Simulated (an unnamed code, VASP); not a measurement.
# Sn in two plane-wave programs

Aim: how closely do two programs agree when they are given the same cell, functional and k mesh? Of the first pair: The structure shown is the start of the unnamed-code relaxation below; VASP solves that cell, so the two are compared at the walk's first step.

Program: the unnamed code. Level of theory: plane waves, with VASP 6.6.1 beside it; LDA. Results are calculated unless marked as measured.

### Step 1. The structure

The structure is orthorhombic, space group Imma (No. 74). Conventional cell: a = 4.573 Å, b = 4.714 Å, c = 6.409 Å, α = 90.00°, β = 90.00°, γ = 90.00°. Sn has 4 Sn at 2.80 to 2.84 Å nearest.

Structure file:

```cif
data_structure
_symmetry_space_group_name_H-M 'P 1'
_symmetry_Int_Tables_number 1
_cell_length_a 4.5884
_cell_length_b 4.5884
_cell_length_c 4.7138
_cell_angle_alpha 59.092
_cell_angle_beta 59.092
_cell_angle_gamma 59.781
_cell_volume 69.08
loop_
_atom_site_label
_atom_site_type_symbol
_atom_site_fract_x
_atom_site_fract_y
_atom_site_fract_z
_atom_site_occupancy
Sn1 Sn 0.50170 0.50170 0.49824 1
Sn2 Sn 0.74830 0.74830 0.75176 1
```

### Step 2. The unnamed code: relaxation, LDA

The unnamed code runs on its PAW soft_1 files.

The two programs are compared at the cell with which this relaxation starts, whose forces are those of its first step.

File input.yaml:

```yaml
crystal:
  lattice:
    - [0.0496925312, 3.2834514232, 3.2046767359]
    - [3.2834514232, 0.0496925312, 3.2046767359]
    - [3.3331439544, 3.3331439544, 0.0]
  atoms:
    - { symbol: Sn, position: [0.5017020898, 0.5017020898, 0.4982423408] }
    - { symbol: Sn, position: [0.7482979102, 0.7482979102, 0.7517576592] }
  conventional_axes: [[0, 0, 1], [1, -1, 0], [1, 1, -1]]
kpoints:
  mp_grid: { grid: [12, 12, 12], shift: [0.5, 0.5, 0.5] }
hamiltonian:
  xc: lda
  pseudopotentials: { kind: paw, paw: { folder: soft_1 }, xc_functional: pbe }
scf:
  occupations: { method: gaussian, width: 0.015 }
output:
  forces: true
  stress: true
  eigenvalues: true
relax:
  adjacent_minimum: "off"
  f_tol: 0.001
  max_steps: 60
  cell: { stress_tol: 0.01, fix: [a, angles] }
```

Launch:

```
dft run input.yaml --threads 4 --pin off --max-ram 10240MiB --backend cpu --events-out ev --progress --plain --runs-dir out
```

Numbers of over 12 decimals in the logs are rounded to 6 here.

Output:

```text
Engine: dft, aarch64-unknown-linux-gnu
Pseudopotentials: kind: paw
Pseudopotential: Sn, paw, valence charge 14, recommended cutoff 420 eV (normal), soft_1/Sn.paw
Functional definition: SPW92
  exchange = slater_x
  correlation = pw_c
Crystal: 2 atoms, lattice volume = 69.084 Å³
Basis set: ecut = 420 eV, 1363 PW (Γ)
Bands: 18, of which v1, the nominal top of the filled ones, is band 14 counted from 1 (13 counted from 0)
Symmetry: 4 space group operations
Space group: C2/m (ITA 12), of the structure as read, at distance tolerance 4.1e-5 Å
k-points: 468 of 1728
Non-local potential: Sn, projectors of the file, l = 0: 2, l = 1: 2, l = 2: 2, l = 3: 1
PAW form: soft (Blöchl's): semilocal exchange-correlation on the pseudo side does not see the compensation charge
PAW frozen core: Sn, regenerated for the run's functional, and the local potential with it (the file was generated under x = pbe(κ = 0.804, μ = 0.219515), c = pbe(β = 0.066725))
PAW one-centre angular grid: Sn, 590 points (default); XC on 64 Gauss nodes
Initial density: superposition of atomic densities (chi_scale 0.1, normalization cell)
Initial wavefunctions: pseudopotential atomic-orbital guess
Functional: x = slater, c = lda
SCF iter   1: F=—  HF=-11759.264117 eV  |F-HF|=—  |Δ(HF+E_count)|=         —  Δρ=2.21e-2  dr2=3.81e-1  ethr=3.10e-3  ⟨swp⟩=6.0  Hψ=45699  notcnv=0
preconditioner: auto → none  [insulator: Δε(μ)=0.026 eV  Ē_g=19.891 eV  σ=0.015 eV  W_gap=0.77  n_scr=14 (ndim 8)  ℏωp=23.6 eV  f_vac=0.006  D(μ)=0.14/eV (n_scr^D=0)  ε∞_Penn≈2.4]
SCF iter   2: F=—  HF=-11759.151136 eV  |F-HF|=—  |Δ(HF+E_count)|=   1.13e-1  Δρ=9.18e-3  dr2=6.10e-2  ethr=1.36e-3  ⟨swp⟩=2.0  Hψ=14030  notcnv=0
SCF iter   3: F=—  HF=-11759.136932 eV  |F-HF|=—  |Δ(HF+E_count)|=   1.42e-2  Δρ=1.02e-3  dr2=5.11e-4  ethr=2.18e-4  ⟨swp⟩=2.0  Hψ=12173  notcnv=0
SCF iter   4: F=—  HF=-11759.137029 eV  |F-HF|=—  |Δ(HF+E_count)|=   9.70e-5  Δρ=4.60e-4  dr2=5.68e-5  ethr=1.82e-6  ⟨swp⟩=2.0  Hψ=16814  notcnv=0
SCF iter   5: F=—  HF=-11759.137022 eV  |F-HF|=—  |Δ(HF+E_count)|=   6.50e-6  Δρ=1.39e-4  dr2=5.16e-6  ethr=2.03e-7  ⟨swp⟩=2.8  Hψ=14789  notcnv=0
SCF iter   6: F=—  HF=-11759.137022 eV  |F-HF|=—  |Δ(HF+E_count)|=   1.78e-7  Δρ=2.73e-5  dr2=3.42e-7  ethr=1.84e-8  ⟨swp⟩=2.0  Hψ=14840  notcnv=0
SCF iter   7: F=-11759.137022 eV  HF=-11759.137022 eV  |F-HF|=2.45e-8  |Δ(HF+E_count)|=   2.44e-8  Δρ=8.84e-6  dr2=3.97e-8  ethr=3.57e-10  ⟨swp⟩=5.9  Hψ=36786  notcnv=0
SCF 1 converged in 7 iterations: F = -11759.137022 eV  dr2 = 3.97e-8
  greatest PAW one-centre occupation: 0.992 electrons in one spin orbital (limit 2), on the Sn atom at site 1 (counted from 0), in its partial waves of l = 2
relax step   1: F+E_penalty+E_count = -11759.13702244 eV  Δ(F+E_penalty+E_count) = +0.000e0 eV  max|allowed force component| = 8.255e-2 eV/Å  Δτ_max = 0.0000 Å  P = -0.802 GPa  Ω = 69.084 Å³  fix = [a, alpha, beta, gamma]  reactions: a -2.131 GPa; beta +0.029 GPa/rad  (7 SCF iters, dr2 threshold 1.00e-7 eV, accepted)
[...]
relax step   2: F+E_penalty+E_count = -11759.13682467 eV  Δ(F+E_penalty+E_count) = +1.978e-4 eV  max|allowed force component| = 1.231e-1 eV/Å  Δτ_max = 0.0165 Å  P = -0.497 GPa  Ω = 68.537 Å³  energy of the carried Pulay correction = +2.465e-5 eV  fix = [a, alpha, beta, gamma]  (5 SCF iters, dr2 threshold 2.00e-7 eV, rejected (line search))
[...]
relax step   3: F+E_penalty+E_count = -11759.13783038 eV  Δ(F+E_penalty+E_count) = -8.079e-4 eV  max|allowed force component| = 9.229e-3 eV/Å  Δτ_max = 0.0061 Å  P = -0.670 GPa  Ω = 68.845 Å³  energy of the carried Pulay correction = +1.074e-5 eV  fix = [a, alpha, beta, gamma]  reactions: a -1.819 GPa; beta +0.003 GPa/rad  (7 SCF iters, accepted)
[...]
relax step   4: F+E_penalty+E_count = -11759.13790667 eV  Δ(F+E_penalty+E_count) = -7.629e-5 eV  max|allowed force component| = 1.974e-3 eV/Å  Δτ_max = 0.0013 Å  P = -0.584 GPa  Ω = 68.699 Å³  energy of the carried Pulay correction = +1.730e-5 eV  fix = [a, alpha, beta, gamma]  reactions: a -1.719 GPa; beta -0.016 GPa/rad  (3 SCF iters, dr2 threshold 4.10e-8 eV, accepted)
[...]
relax step   5: F+E_penalty+E_count = -11759.13790899 eV  Δ(F+E_penalty+E_count) = -2.324e-6 eV  max|allowed force component| = 2.520e-4 eV/Å  Δτ_max = 0.0001 Å  P = -0.570 GPa  Ω = 68.677 Å³  energy of the carried Pulay correction = +1.829e-5 eV  fix = [a, alpha, beta, gamma]  reactions: a -1.716 GPa; beta -0.014 GPa/rad  (4 SCF iters, dr2 threshold 8.21e-10 eV, accepted)
[...]
relax step   6: F+E_penalty+E_count = -11759.13789099 eV  Δ(F+E_penalty+E_count) = +1.800e-5 eV  max|allowed force component| = 2.520e-4 eV/Å  Δτ_max = 0.0000 Å  P = -0.571 GPa  Ω = 68.677 Å³  fix = [a, alpha, beta, gamma]  reactions: a -1.716 GPa; beta -0.014 GPa/rad  stress off target by 2.94e-3 GPa on what of the cell is left free  SCF on the basis re-selected at this cell (its energy is not comparable with the rows above)  (4 SCF iters)
basis re-selected at this cell: Δ(F+E_penalty+E_count) = +1.800e-5 eV, ΔP = -0.000 GPa vs the last step (what re-selecting the basis moved, of the pressure what is left beyond the Pulay correction that the steps carried, after the strain that the cell walked since its last selection, with what the two solves' SCF thresholds leave and, on support functions, any second-order correction that the steps lacked; it is no m [...]
SCF converged after 4 iterations
Free energy (F): -11759.137891 eV
Harris-Foulkes:  -11759.137891 eV  (|F-HF|=1.82e-12)
Internal energy: -11759.137848 eV  (E = F + TS)
E sigma→0 (E₀):  -11759.137870 eV
Entropy (-TS):   -0.000043 eV (-0.021 meV/atom)
Fermi energy:    7.484807 eV
--- Per-component energies (eV) ---
  E_band       = -256.165715
  E_kinetic    = 338.921805
  E_local      = -2634.977191  (includes V_loc(G=0)·N_el)
  E_nonlocal   = 298.947238
  E_hartree    = 1277.547180
  E_xc         = -249.906312
  E_vxc        = -162.172607  (∫ρ·V_xc dr)
  E_paw        = -8451.285534  (= ΣΔE_a)
  E_vpaw       = -651.979838  (= ΣTr[D̂ρ^β])
  E_aug_tail   = 0.000545  (compensation charges beyond the density's cutoff)
  E_ewald      = -2339.235362
  E_core_change = 0.849782  (= ΣΔE_core)
  E_smearing   = -0.000043  (= −TS)
  E_closure    = -0.000000  (closes the sum)
  Σ components = -11759.137891   (vs F -11759.137891, Δ=0.00e0)
--- Forces (eV/Å), atoms counted from 1 ---
  atom   1  Sn     0.00025205     0.00025205     0.00021853
  atom   2  Sn    -0.00025205    -0.00025205    -0.00021853
  max |Σ_I F_I| component: 5.42e-20 eV/Å
--- Stress (GPa, compression-positive) ---
       -0.856411      -0.859349       0.009893
       -0.859349      -0.856411       0.009893
        0.009893       0.009893       0.000610
  P = ⅓ Tr σ = -0.5707 GPa (-5.707 kbar)
--- Band table (eV; the first three rows and the last of 468) ---
  k-point 0: bands = [... 10 lower, -3.1293, 6.2772, 7.4990, 7.6010, 7.7302, 9.6140, 9.6678, 9.8170]
  k-point 1: bands = [... 10 lower, -3.0448, 5.4223, 7.1947, 7.5222, 8.1490, 9.9079, 9.9258, 10.0358]
  k-point 2: bands = [... 10 lower, -2.8337, 4.2662, 6.8012, 7.2395, 8.2187, 10.2236, 10.3898, 10.8925]
  k-point 467: bands = [... 10 lower, -1.5323, 1.1297, 5.7540, 6.3813, 8.1436, 10.6265, 10.9839, 13.3780]
--- Relaxed structure (5 steps of the walk, 4 accepted, 1 SCFs on fresh bases) ---
  F+E_penalty+E_count = -11759.13789099 eV   max|allowed force component| = 2.520e-4 eV/Å   (the final SCF, on the basis selected at the relaxed cell)
  cell:  # Å, volume = 68.6773 Å³
    - [0.052103, 3.281041, 3.190578]
    - [3.281041, 0.052103, 3.190578]
    - [3.3331439544, 3.3331439544, 1.0160647648634086e-18]
  atoms:
    - { symbol: Sn, position: [0.502825, 0.502825, 0.497276] }
    - { symbol: Sn, position: [0.747175, 0.747175, 0.752724] }
```

Elapsed: 38 s, on 4 threads of Arm Neoverse V2, shared host; peak memory 0.74 GiB.

Reading the cycles: dr2 is the Hartree energy of the density residual (eV), the measure of convergence; HF is the Harris–Foulkes estimate of the energy, which meets the free energy F at convergence.

[end of part 1 of 4]

[Lines on the potential files, build, host, timing and source positions are cut from VASP's logs without a mark.]

[Logs are printed without paths, hosts, clocks, repeated set-up lines and the standing remarks that a program may print on its own settings, such as how far it seeks lower states.]

[Hosts, paths, dates, database ids (printed as entryN), source tags and the programs' standing remarks are cut or masked in the printed files.]

[VASP runs that did not converge can be left out without a line of their own.]
